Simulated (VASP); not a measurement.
# FeCO3 (R-3c) in VASP: single point with PBEsol

Aim: the single point of FeCO3 with PBEsol.

All numbers are computed with VASP 6.6.1; they aren't measurements. Logs are shortened: lines on timing, memory, paths and dates and some standing lists are left out, and cuts for length are marked.

### Step 1. The cell of the first run

It takes space group R-3c (No. 167, trigonal). The conventional cell has a = 4.657 Å, b = 4.657 Å, c = 15.309 Å, α = 90.00°, β = 90.00°, γ = 120.00°. Fe (site symmetry -3) has 6 O at 2.13 Å within 2.8 Å. Within 1.7 Å of C (site symmetry 32) lie 3 O at 1.28 Å. Within 1.7 Å of O (site symmetry 2) lie 1 C at 1.28 Å.

### Step 2. Single point, PBEsol

The input, INCAR:

```
PREC = Accurate ; ENCUT = 520
EDIFF = 1E-6 ; ISMEAR = -1
SIGMA = 0.0997 ; LREAL = False
LASPH = True ; NELM = 60
ALGO = Normal ; ISIF = 2
LWAVE = False ; LCHARG = False
GGA = PS ; NBANDS = 41
```

The input, KPOINTS:

```
Automatic mesh
0
Gamma
  7 7 7
```

The input, POSCAR:

```
FeCO3
1.0
    2.3286113400      1.3444233100      5.1030322000
   -2.3286113400      1.3444233100      5.1030322000
    0.0000000000     -2.6888466300      5.1030322000
Fe C O
2 2 6
Direct
    0.0000000000      0.0000000000      0.0000000000
    0.5000000000      0.5000000000      0.5000000000
    0.2500000000      0.2500000000      0.2500000000
    0.7500000000      0.7500000000      0.7500000000
    0.5245000000      0.9755000000      0.2500000000
    0.2500000000      0.5245000000      0.9755000000
    0.9755000000      0.2500000000      0.5245000000
    0.4755000000      0.0245000000      0.7500000000
    0.7500000000      0.4755000000      0.0245000000
    0.0245000000      0.7500000000      0.4755000000
```

Potentials or basis: VASP PAW PBE potentials, release 64 (Fe, C, O).

The run is started by

```
> cat potpaw_PBE.64/Fe/POTCAR potpaw_PBE.64/C/POTCAR potpaw_PBE.64/O/POTCAR > POTCAR
> mpirun -np 1 vasp_std > vasp.out
```

OUTCAR:

```text
PREC = Accurate
   ENCUT = 520
   EDIFF = 1E-6
   ISMEAR = -1
   LREAL = False
   LASPH = True
   NELM = 60
   ISIF = 2
   GGA = PS

 ion  position               nearest neighbor table
   1  0.000  0.000  0.000-   7 2.13  10 2.13   8 2.13   5 2.13   9 2.13   6 2.13
   2  0.500  0.500  0.500-   6 2.13   9 2.13   8 2.13   5 2.13   7 2.13  10 2.13
   3  0.250  0.250  0.250-   6 1.28   7 1.28   5 1.28
   4  0.750  0.750  0.750-   9 1.28  10 1.28   8 1.28
   5  0.525  0.975  0.250-   3 1.28   2 2.13   1 2.13
   6  0.250  0.525  0.975-   3 1.28   2 2.13   1 2.13
   7  0.975  0.250  0.525-   3 1.28   1 2.13   2 2.13
   8  0.475  0.025  0.750-   4 1.28   2 2.13   1 2.13
   9  0.750  0.475  0.025-   4 1.28   2 2.13   1 2.13
  10  0.025  0.750  0.475-   4 1.28   1 2.13   2 2.13

  LATTYP: Found a trigonal (rhomboedric) cell.
 ALAT       =     5.7680882833
 COS(alpha) =     0.6740430735

  Lattice vectors:

 A1 = (   2.3286113400,   1.3444233100,   5.1030322000)
 A2 = (  -2.3286113400,   1.3444233100,   5.1030322000)
 A3 = (   0.0000000000,  -2.6888466300,   5.1030322000)

Analysis of symmetry for initial positions (statically):
=====================================================================
 Subroutine PRICEL returns:
 Original cell was already a primitive cell.

 Routine SETGRP: Setting up the symmetry group for a
 trigonal (rhombohedral) supercell.

 Subroutine GETGRP returns: Found 12 space group operations
 (whereof  6 operations were pure point group operations)
 out of a pool of 12 trial point group operations.

The static configuration has the point symmetry S_6 .
 The point group associated with its full space group is D_3d.

Analysis of symmetry for dynamics (positions and initial velocities):
=====================================================================
 Subroutine PRICEL returns:
 Original cell was already a primitive cell.

 Routine SETGRP: Setting up the symmetry group for a
 trigonal (rhombohedral) supercell.

 Subroutine GETGRP returns: Found 12 space group operations
 (whereof  6 operations were pure point group operations)
 out of a pool of 12 trial point group operations.

The dynamic configuration has the point symmetry S_6 .
 The point group associated with its full space group is D_3d.

 Subroutine INISYM returns: Found 12 space group operations
 (whereof  6 operations are pure point group operations),
 and found     1 'primitive' translations

----------------------------------------------------------------------------------------

                                     Primitive cell

  volume of cell :      95.8545

  direct lattice vectors                    reciprocal lattice vectors
     2.328611340  1.344423310  5.103032200     0.214720246  0.123968891  0.065320641
    -2.328611340  1.344423310  5.103032200    -0.214720246  0.123968891  0.065320641
     0.000000000 -2.688846630  5.103032200     0.000000000 -0.247937781  0.065320641

  length of vectors
     5.768088283  5.768088283  5.768087537     0.256397847  0.256397847  0.256397990

  position of ions in fractional coordinates (direct lattice)
     0.000000000  0.000000000  0.000000000
     0.500000000  0.500000000  0.500000000
     0.250000000  0.250000000  0.250000000
     0.750000000  0.750000000  0.750000000
     0.524500000  0.975500000  0.250000000
     0.250000000  0.524500000  0.975500000
     0.975500000  0.250000000  0.524500000
     0.475500000  0.024500000  0.750000000
     0.750000000  0.475500000  0.024500000
     0.024500000  0.750000000  0.475500000

  ion indices of the primitive-cell ions
   primitive index   ion index
                 1           1
                 2           2
                 3           3
                 4           4
                 5           5
                 6           6
                 7           7
                 8           8
                 9           9
                10          10

----------------------------------------------------------------------------------------

 KPOINTS: Automatic mesh

Automatic generation of k-mesh.
 Grid dimensions read from file:
 generate k-points for:    7    7    7

 Generating k-lattice:

  Cartesian coordinates                     Fractional coordinates (reciprocal lattice)
     0.030674321  0.017709842  0.009331520     0.142857143 -0.000000000  0.000000000
    -0.030674321  0.017709842  0.009331520    -0.000000000  0.142857143  0.000000000
     0.000000000 -0.035419683  0.009331520     0.000000000  0.000000000  0.142857143

  Length of vectors
     0.036628264  0.036628264  0.036628284

  Shift w.r.t. Gamma in fractional coordinates (k-lattice)
     0.000000000  0.000000000  0.000000000

 Subroutine IBZKPT returns following result:
 ===========================================

 Found     44 irreducible k-points:

 Following reciprocal coordinates:
            Coordinates               Weight
  0.000000  0.000000  0.000000      1.000000
  0.142857 -0.000000  0.000000      6.000000
  0.285714 -0.000000  0.000000      6.000000
  0.428571  0.000000  0.000000      6.000000
  0.142857  0.142857  0.000000      6.000000
  0.285714  0.142857  0.000000     12.000000
[... 16 lines left out ...]
  0.285714  0.285714  0.142857      6.000000
  0.428571  0.285714  0.142857     12.000000
 [... further k-points ...]
   k-points           NKPTS =     44   k-points in BZ     NKDIM =     44   number of bands    NBANDS=     41
   number of dos      NEDOS =    301   number of ions     NIONS =     10
   total plane-waves  NPLWV = 110592
   dimension x,y,z NGX =    48 NGY =   48 NGZ =   48
   dimension x,y,z NGXF=    96 NGYF=   96 NGZF=   96
   ions per type =               2   2   6
   NGX,Y,Z   is equivalent  to a cutoff of  13.83, 13.83, 13.83 a.u.
   NGXF,Y,Z  is equivalent  to a cutoff of  27.67, 27.67, 27.67 a.u.
 SYSTEM =  unknown system
   PREC   = accura    normal or accurate (medium, high low for compatibility)
   ISTART =      0    job   : 0-new  1-cont  2-samecut
   ICHARG =      2    charge: 1-file 2-atom 10-const
   ISPIN  =      1    spin polarized calculation?
   LNONCOLLINEAR =      F non collinear calculations
   LSORBIT =      F    spin-orbit coupling
   LASPH  =      T    aspherical Exc in radial PAW
   ENCUT  =  520.0 eV  38.22 Ry    6.18 a.u.  10.72 10.72 10.72*2*pi/ulx,y,z
   NELM   =     60;   NELMIN=  2; NELMDL= -5     # of ELM steps
   EDIFF  = 0.1E-05   stopping-criterion for ELM
   LREAL  =      F    real-space projection
   EDIFFG = 0.1E-04   stopping-criterion for IOM
   NSW    =      0    number of steps for IOM
   IBRION =     -1    ionic relax: 0-MD 1-quasi-New 2-CG
   NFREE  =      0    steps in history (QN), initial steepest desc. (CG)
   ISIF   =      2    stress and relaxation
   ISYM   =      2    0-nonsym 1-usesym 2-fastsym
   POTIM  = 0.5000    time-step for ionic-motion
   TEBEG  =    0.0;   TEEND  =   0.0 temperature during run
   PSTRESS=    0.0 pullay stress
   NELECT =      60.0000    total number of electrons
   NUPDOWN=      -1.0000    fix difference up-down
   EMIN   =  10.00;   EMAX   =-10.00  energy-range for DOS
   EFERMI =   0.00;   METHOD = LEGACY
   ISMEAR =    -1;   SIGMA  =   0.10  broadening in eV -4-tet -1-fermi 0-gaus
   EFERMI_NEDOS =   21; number of points for ismear=-14 and -15
   IALGO  =     38    algorithm
   IMIX   =      4    mixing-type and parameters
     AMIX     =   0.40;   BMIX     =  1.00
     AMIX_MAG =   1.60;   BMIX_MAG =  1.00
  volume/ion in A,a.u.               =       9.59        64.69
  Fermi-wavevector in a.u.,A,eV,Ry     =   1.400407  2.646386 26.682940  1.961141
  Thomas-Fermi vector in A             =   2.523371
   LORBIT       =      0    0 simple, 1 ext, 2 COOP (PROOUT), +10 PAW based schemes
   GGA     = PS    functional components
   LHFCALC =     F    Hartree Fock is set to
   AEXX    =    0.0000 exact exchange contribution
   IVDW    =     0    specifies the selected vdW correction
   LEPSILON=     F    determine dielectric tensor
   LRPA    =     F    only Hartree local field effects (RPA)
 non-spin polarized calculation
  energy-cutoff  :      520.00
  volume of cell :       95.85
 maximum number of plane-waves:      2596
 NGX is ok and might be reduce to    48
   NGX = 21   NGY = 21   NGZ = 21

 number of electron      59.9999998 magnetization

 Free energy of the ion-electron system (eV)
  ---------------------------------------------------
  ext. energy  EPLUGINS =         0.00000000
  ---------------------------------------------------
  free energy    TOTEN  =       -77.96708642 eV

  energy without entropy =      -77.82929479  energy(sigma->0) =      -77.89819060

 E-fermi :   4.2389     XC(G=0): -11.2722

 val. band max:        3.9737638892   @ k =  -0.2857   0.2857   0.0000
 cond. band min:       4.4484681685   @ k =   0.4286   0.4286   0.0000
 fundamental gap:      0.4747042793
 Fermi energy:         4.2388935845

 k-point     1 :       0.0000    0.0000    0.0000
  band No.  band energies     occupation
      1     -20.7548      2.00000
      2     -20.2946      2.00000
      3     -17.2787      2.00000
      4     -17.2787      2.00000
      5     -17.0932      2.00000
      6     -17.0932      2.00000
[... 33 lines left out ...]
     40      14.1756      0.00000
     41      14.1760      0.00000

 k-point     2 :       0.1429   -0.0000    0.0000
  band No.  band energies     occupation
      1     -20.7134      2.00000
      2     -20.3007      2.00000
      3     -17.2957      2.00000
      4     -17.2781      2.00000
      5     -17.1430      2.00000
      6     -17.1155      2.00000
[... 33 lines left out ...]
     40      13.4558      0.00000
     41      13.7750      0.00000

 k-point     3 :       0.2857   -0.0000    0.0000
  band No.  band energies     occupation
      1     -20.6071      2.00000
      2     -20.3241      2.00000
      3     -17.3373      2.00000
      4     -17.2730      2.00000
      5     -17.2545      2.00000
      6     -17.1681      2.00000
[... 875 lines left out ...]
      2     -20.3547      2.00000
      3     -17.2859      2.00000
      4     -17.2484      2.00000
      5     -17.1954      2.00000
      6     -17.1079      2.00000
[... 33 lines left out ...]
     40      13.6160      0.00000
     41      13.9041      0.00000

 k-point    24 :       0.4286    0.2857    0.1429
  band No.  band energies     occupation
      1     -20.5825      2.00000
      2     -20.3713      2.00000
      3     -17.3327      2.00000
      4     -17.2779      2.00000
      5     -17.2316      2.00000
      6     -17.1448      2.00000
[... 33 lines left out ...]
     40      12.6918      0.00000
     41      13.6738      0.00000

 [... further k-points ...]
[... 5 lines left out ...]
  --------------------------------------------------------------------------------------
  -------------------------------------------------------------------------------------
  Total       -5.1660181     -5.1660098    -12.2880448     -0.0000000      0.0000000      0.0000000
  in kB      -86.3483216    -86.3481840   -205.3906966     -0.0000000      0.0000001      0.0000000
  external PRESSURE =    -126.0290674 kB  Pullay stress =       0.0000000 kB

 VOLUME and BASIS-vectors are now :
 -----------------------------------------------------------------------------
  energy-cutoff  :      520.00
  volume of cell :       95.85
      direct lattice vectors                 reciprocal lattice vectors
     2.328611340  1.344423310  5.103032200     0.214720246  0.123968891  0.065320641
    -2.328611340  1.344423310  5.103032200    -0.214720246  0.123968891  0.065320641
     0.000000000 -2.688846630  5.103032200     0.000000000 -0.247937781  0.065320641

 POSITION                                       TOTAL-FORCE (eV/Angst)
 -----------------------------------------------------------------------------------
      0.00000      0.00000      0.00000        -0.000000      0.000000     -0.000000
      0.00000     -0.00000      7.65455        -0.000000     -0.000000     -0.000000
      0.00000     -0.00000      3.82727        -0.000000     -0.000000     -0.000000
      0.00000     -0.00000     11.48182        -0.000000     -0.000000     -0.000000
     -1.05020      1.34442      8.93031         2.103454     -0.000000      0.000000
     -0.63920     -1.58171      8.93031        -1.051727      1.821643     -0.000000
      1.68941      0.23729      8.93031        -1.051727     -1.821643     -0.000000
      1.05020     -1.34442      6.37879        -2.103454      0.000000      0.000000
      0.63920      1.58171      6.37879         1.051727     -1.821643     -0.000000
     -1.68941     -0.23729      6.37879         1.051727      1.821643     -0.000000
 -----------------------------------------------------------------------------------
    total drift:                               -0.000000      0.000000     -0.000000

  FREE ENERGIE OF THE ION-ELECTRON SYSTEM (eV)
  ---------------------------------------------------
  free  energy   TOTEN  =       -77.9670864187 eV

  energy  without entropy=      -77.8292947859  energy(sigma->0) =      -77.89819060
```

It took 6 min on 1 thread of Intel Xeon 6975P-C, shared host; peak memory 0.4 GiB.

Results:

```
Free energy            : -77.9671 eV
Pressure               : -12.6 GPa
Largest force          : 2.103 eV/Å
Band gap on the k mesh : 0.47 eV, indirect (least direct gap 0.49 eV)
```

Forces in eV/Å, atoms in the order of the input:
```
Fe   0.000  0.000  0.000
Fe   0.000  0.000  0.000
C    0.000  0.000  0.000
C    0.000  0.000  0.000
O    2.103  0.000  0.000
O   -1.052  1.822  0.000
O   -1.052 -1.822  0.000
O   -2.103  0.000  0.000
O    1.052 -1.822  0.000
O    1.052  1.822  0.000
```

Stress tensor (GPa, compression positive):
```
 -8.63   0.00   0.00
  0.00  -8.63   0.00
  0.00   0.00 -20.54
```

Levels at points of the mesh, in eV from the valence-band top:
```csv
k point,band 26,band 27,band 28,band 29,band 30,band 31,band 32,band 33,band 34,band 35
"(0.00, 0.00, 0.00)",-0.32,-0.32,-0.16,-0.16,-0.08,0.53,0.53,1.29,1.29,3.05
```

Caveat: the PAW data sets were made with another functional, which shifts forces and pressure a little. Spin polarisation is off, so any magnetic state and its effect on volume and gap are missing.
